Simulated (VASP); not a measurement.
# Si (I4_1/amd) in VASP: notebook

The runs below take Si through single point, with PBE.

Everything below comes from runs of VASP 6.6.1. Logs are shortened: lines on timing, memory, paths and dates and some standing lists are left out, and cuts for length are marked.

**1. The cell of the first run**

Symmetry: I4_1/amd, No. 141, tetragonal system. Conventional cell: a = 3.976 Å, b = 3.976 Å, c = 5.423 Å, α = 90.00°, β = 90.00°, γ = 90.00°. Si (site symmetry -4m2) has 4 Si at 2.41 Å within 3.2 Å.

**2. Single point, PBE (21.44 Å³/atom)**

File INCAR:

```
ALGO = Normal
EDIFF = 1E-6
ENCUT = 520
GGA = PE
ISIF = 2
ISMEAR = 0
LASPH = T
LCHARG = F
LREAL = F
LWAVE = F
NBANDS = 11
NELM = 100
PREC = Accurate
SIGMA = 0.05
```

File KPOINTS:

```
k-points
0
Gamma
  10 10 10
```

File POSCAR:

```
Si
1.0
    0.0000000000      2.8117094489      2.7113314215
    2.8117094489      0.0000000000      2.7113314215
    2.8117094489      2.8117094489      0.0000000000
Si
2
Direct
    0.5000000000      0.5000000000      0.5000000000
    0.7500000000      0.7500000000      0.7500000000
```

Potentials or basis: VASP PAW PBE potentials, release 64 (Si).

The run is started by

```console
$ cat potpaw_PBE.64/Si/POTCAR > POTCAR
$ mpirun -np 1 vasp_std > vasp.out
```

OUTCAR:

```text
EDIFF = 1E-6
   ENCUT = 520
   GGA = PE
   ISIF = 2
   ISMEAR = 0
   LASPH = T
   LREAL = F
   NELM = 100
   PREC = Accurate

 ion  position               nearest neighbor table
   1  0.500  0.500  0.500-   2 2.41   2 2.41   2 2.41   2 2.41
   2  0.750  0.750  0.750-   1 2.41   1 2.41   1 2.41   1 2.41

  LATTYP: Found a body centered tetragonal cell.
 ALAT       =     3.9763576361
 C/A-ratio  =     1.3637261382

  Lattice vectors:

 A1 = (   0.0000000000,  -2.8117094489,  -2.7113314215)
 A2 = (   0.0000000000,   2.8117094489,  -2.7113314215)
 A3 = (   2.8117094489,   0.0000000000,   2.7113314215)

Analysis of symmetry for initial positions (statically):
=====================================================================
 Subroutine PRICEL returns:
 Original cell was already a primitive cell.

 Routine SETGRP: Setting up the symmetry group for a
 body centered tetragonal supercell.

 Subroutine GETGRP returns: Found 16 space group operations
 (whereof  8 operations were pure point group operations)
 out of a pool of 16 trial point group operations.

The static configuration has the point symmetry D_2d.
 The point group associated with its full space group is D_4h.

Analysis of symmetry for dynamics (positions and initial velocities):
=====================================================================
 Subroutine PRICEL returns:
 Original cell was already a primitive cell.

 Routine SETGRP: Setting up the symmetry group for a
 body centered tetragonal supercell.

 Subroutine GETGRP returns: Found 16 space group operations
 (whereof  8 operations were pure point group operations)
 out of a pool of 16 trial point group operations.

The dynamic configuration has the point symmetry D_2d.
 The point group associated with its full space group is D_4h.

 Subroutine INISYM returns: Found 16 space group operations
 (whereof  8 operations are pure point group operations),
 and found     1 'primitive' translations

----------------------------------------------------------------------------------------

                                     Primitive cell

  volume of cell :      42.8700

  direct lattice vectors                    reciprocal lattice vectors
     0.000000000  2.811709449  2.711331422    -0.177827762  0.177827762  0.184411244
     2.811709449  0.000000000  2.711331422     0.177827762 -0.177827762  0.184411244
     2.811709449  2.811709449  0.000000000     0.177827762  0.177827762 -0.184411244

  length of vectors
     3.906024591  3.906024591  3.976357636     0.311854025  0.311854025  0.311854025

  position of ions in fractional coordinates (direct lattice)
     0.500000000  0.500000000  0.500000000
     0.750000000  0.750000000  0.750000000

  ion indices of the primitive-cell ions
   primitive index   ion index
                 1           1
                 2           2

----------------------------------------------------------------------------------------

 KPOINTS: k-points

Automatic generation of k-mesh.
 Grid dimensions read from file:
 generate k-points for:   10   10   10

 Generating k-lattice:

  Cartesian coordinates                     Fractional coordinates (reciprocal lattice)
    -0.017782776  0.017782776  0.018441124     0.100000000  0.000000000  0.000000000
     0.017782776 -0.017782776  0.018441124     0.000000000  0.100000000  0.000000000
     0.017782776  0.017782776 -0.018441124    -0.000000000 -0.000000000  0.100000000

  Length of vectors
     0.031185403  0.031185403  0.031185403

  Shift w.r.t. Gamma in fractional coordinates (k-lattice)
     0.000000000  0.000000000  0.000000000

 Subroutine IBZKPT returns following result:
 ===========================================

 Found    102 irreducible k-points:

 Following reciprocal coordinates:
            Coordinates               Weight
  0.000000  0.000000  0.000000      1.000000
  0.100000 -0.000000  0.000000      8.000000
  0.200000 -0.000000  0.000000      8.000000
  0.300000 -0.000000  0.000000      8.000000
  0.400000 -0.000000  0.000000      8.000000
  0.500000 -0.000000  0.000000      4.000000
[... 16 lines left out ...]
  0.300000  0.300000  0.000000      2.000000
  0.400000  0.300000  0.000000      8.000000
 [... further k-points ...]
   k-points           NKPTS =    102   k-points in BZ     NKDIM =    102   number of bands    NBANDS=     11
   number of dos      NEDOS =    301   number of ions     NIONS =      2
   total plane-waves  NPLWV =  27000
   dimension x,y,z NGX =    30 NGY =   30 NGZ =   30
   dimension x,y,z NGXF=    60 NGYF=   60 NGZF=   60
   ions per type =               2
   NGX,Y,Z   is equivalent  to a cutoff of  12.77, 12.77, 12.54 a.u.
   NGXF,Y,Z  is equivalent  to a cutoff of  25.54, 25.54, 25.09 a.u.
 SYSTEM =  unknown system
   PREC   = accura    normal or accurate (medium, high low for compatibility)
   ISTART =      0    job   : 0-new  1-cont  2-samecut
   ICHARG =      2    charge: 1-file 2-atom 10-const
   ISPIN  =      1    spin polarized calculation?
   LNONCOLLINEAR =      F non collinear calculations
   LSORBIT =      F    spin-orbit coupling
   LASPH  =      T    aspherical Exc in radial PAW
   ENCUT  =  520.0 eV  38.22 Ry    6.18 a.u.   7.26  7.26  7.39*2*pi/ulx,y,z
   NELM   =    100;   NELMIN=  2; NELMDL= -5     # of ELM steps
   EDIFF  = 0.1E-05   stopping-criterion for ELM
   LREAL  =      F    real-space projection
   EDIFFG = 0.1E-04   stopping-criterion for IOM
   NSW    =      0    number of steps for IOM
   IBRION =     -1    ionic relax: 0-MD 1-quasi-New 2-CG
   NFREE  =      0    steps in history (QN), initial steepest desc. (CG)
   ISIF   =      2    stress and relaxation
   ISYM   =      2    0-nonsym 1-usesym 2-fastsym
   POTIM  = 0.5000    time-step for ionic-motion
   TEBEG  =    0.0;   TEEND  =   0.0 temperature during run
   PSTRESS=    0.0 pullay stress
   NELECT =       8.0000    total number of electrons
   NUPDOWN=      -1.0000    fix difference up-down
   EMIN   =  10.00;   EMAX   =-10.00  energy-range for DOS
   EFERMI =   0.00;   METHOD = LEGACY
   ISMEAR =     0;   SIGMA  =   0.05  broadening in eV -4-tet -1-fermi 0-gaus
   EFERMI_NEDOS =   21; number of points for ismear=-14 and -15
   IALGO  =     38    algorithm
   IMIX   =      4    mixing-type and parameters
     AMIX     =   0.40;   BMIX     =  1.00
     AMIX_MAG =   1.60;   BMIX_MAG =  1.00
  volume/ion in A,a.u.               =      21.44       144.65
  Fermi-wavevector in a.u.,A,eV,Ry     =   0.935521  1.767879 11.907820  0.875200
  Thomas-Fermi vector in A             =   2.062437
   LORBIT       =      0    0 simple, 1 ext, 2 COOP (PROOUT), +10 PAW based schemes
   GGA     = PE    functional components
   LHFCALC =     F    Hartree Fock is set to
   AEXX    =    0.0000 exact exchange contribution
   IVDW    =     0    specifies the selected vdW correction
   LEPSILON=     F    determine dielectric tensor
   LRPA    =     F    only Hartree local field effects (RPA)
 non-spin polarized calculation
 Gauss-broadening in eV      SIGMA  =   0.05
  energy-cutoff  :      520.00
  volume of cell :       42.87
 maximum number of plane-waves:      1187
 NGX is ok and might be reduce to    30
   NGX = 15   NGY = 15   NGZ = 15

 number of electron       8.0000000 magnetization

 Free energy of the ion-electron system (eV)
  ---------------------------------------------------
  ext. energy  EPLUGINS =         0.00000000
  ---------------------------------------------------
  free energy    TOTEN  =       -10.81391007 eV

  energy without entropy =      -10.81391007  energy(sigma->0) =      -10.81391007

 E-fermi :   5.4779     XC(G=0):  -9.1456

 val. band max:        5.3176275296   @ k =   0.0000   0.0000   0.0000
 cond. band min:       5.6432851692   @ k =   0.4000   0.4000   0.0000
 fundamental gap:      0.3256576395
 Fermi energy:         5.4779042826

 k-point     1 :       0.0000    0.0000    0.0000
  band No.  band energies     occupation
      1      -6.3435      2.00000
      2       5.0796      2.00000
      3       5.0796      2.00000
      4       5.3176      1.99999
      5       7.6063      0.00000
      6       7.7452      0.00000
      7       7.7452      0.00000
      8       7.7470      0.00000
      9      12.5331      0.00000
     10      12.8541      0.00000
     11      13.1349      0.00000

 k-point     2 :       0.1000   -0.0000    0.0000
  band No.  band energies     occupation
      1      -6.2200      2.00000
      2       4.0071      2.00000
      3       4.8861      2.00000
      4       5.0699      2.00000
      5       7.5116      0.00000
      6       7.9389      0.00000
      7       8.0113      0.00000
      8       8.8711      0.00000
      9      12.2440      0.00000
     10      12.7508      0.00000
     11      13.3668      0.00000

 k-point     3 :       0.2000   -0.0000    0.0000
  band No.  band energies     occupation
      1      -5.8561      2.00000
      2       2.2226      2.00000
      3       4.5053      2.00000
      4       4.7271      2.00000
      5       7.1225      0.00000
      6       8.4564      0.00000
      7       8.4622      0.00000
      8      10.6428      0.00000
      9      12.0568      0.00000
     10      12.3470      0.00000
     11      14.0852      0.00000
[... 267 lines left out ...]
 k-point    23 :       0.3000    0.3000    0.0000
  band No.  band energies     occupation
      1      -4.8260      2.00000
      2       0.9188      2.00000
      3       2.9316      2.00000
      4       2.9316      2.00000
      5       5.8998      0.00000
      6       7.6159      0.00000
      7      11.5632      0.00000
      8      11.5632      0.00000
      9      13.7730      0.00000
     10      14.2714      0.00000
     11      17.3844      0.00000

 k-point    24 :       0.4000    0.3000    0.0000
  band No.  band energies     occupation
      1      -4.2359      2.00000
      2      -0.0659      2.00000
      3       2.4121      2.00000
      4       2.7249      2.00000
      5       6.0840      0.00000
      6       7.3491      0.00000
      7      11.8314      0.00000
      8      11.9352      0.00000
      9      15.3325      0.00000
     10      15.3336      0.00000
     11      17.0148      0.00000

 [... further k-points ...]

------------------------ aborting loop because EDIFF is reached ----------------------------------------

  FORCE on cell =-STRESS in cart. coord.  units (eV):
  Direction    XX          YY          ZZ          XY          YZ          ZX
  --------------------------------------------------------------------------------------
  -------------------------------------------------------------------------------------
  Total       -1.3158973     -1.3158973     -0.4400675      0.0000000      0.0000000     -0.0000000
  in kB      -49.1789323    -49.1789323    -16.4466085      0.0000000      0.0000000     -0.0000000
  external PRESSURE =     -38.2681577 kB  Pullay stress =       0.0000000 kB

 VOLUME and BASIS-vectors are now :
 -----------------------------------------------------------------------------
  energy-cutoff  :      520.00
  volume of cell :       42.87
      direct lattice vectors                 reciprocal lattice vectors
     0.000000000  2.811709449  2.711331422    -0.177827762  0.177827762  0.184411244
     2.811709449  0.000000000  2.711331422     0.177827762 -0.177827762  0.184411244
     2.811709449  2.811709449  0.000000000     0.177827762  0.177827762 -0.184411244

 POSITION                                       TOTAL-FORCE (eV/Angst)
 -----------------------------------------------------------------------------------
      2.81171      2.81171      2.71133         0.000000      0.000000      0.000000
      4.21756      4.21756      4.06700        -0.000000     -0.000000     -0.000000
 -----------------------------------------------------------------------------------
    total drift:                                0.000000     -0.000000     -0.000000

  FREE ENERGIE OF THE ION-ELECTRON SYSTEM (eV)
  ---------------------------------------------------
  free  energy   TOTEN  =       -10.8139100707 eV

  energy  without entropy=      -10.8139100687  energy(sigma->0) =      -10.81391007
```

Wall time 30 s (1 thread of Intel Xeon 8259CL, shared host); peak memory 0.18 GiB.

What came out:

| Quantity | Value |
| --- | --- |
| Free energy | -10.8139 eV |
| Pressure | -3.8 GPa |
| Band gap on the k mesh | 0.33 eV (least direct gap 2.24 eV) |

Stress tensor (GPa, compression positive):
```
-4.92  0.00  0.00
 0.00 -4.92  0.00
 0.00  0.00 -1.64
```

Caveat: the cell stands under tension.

[end of part 1 of 2]
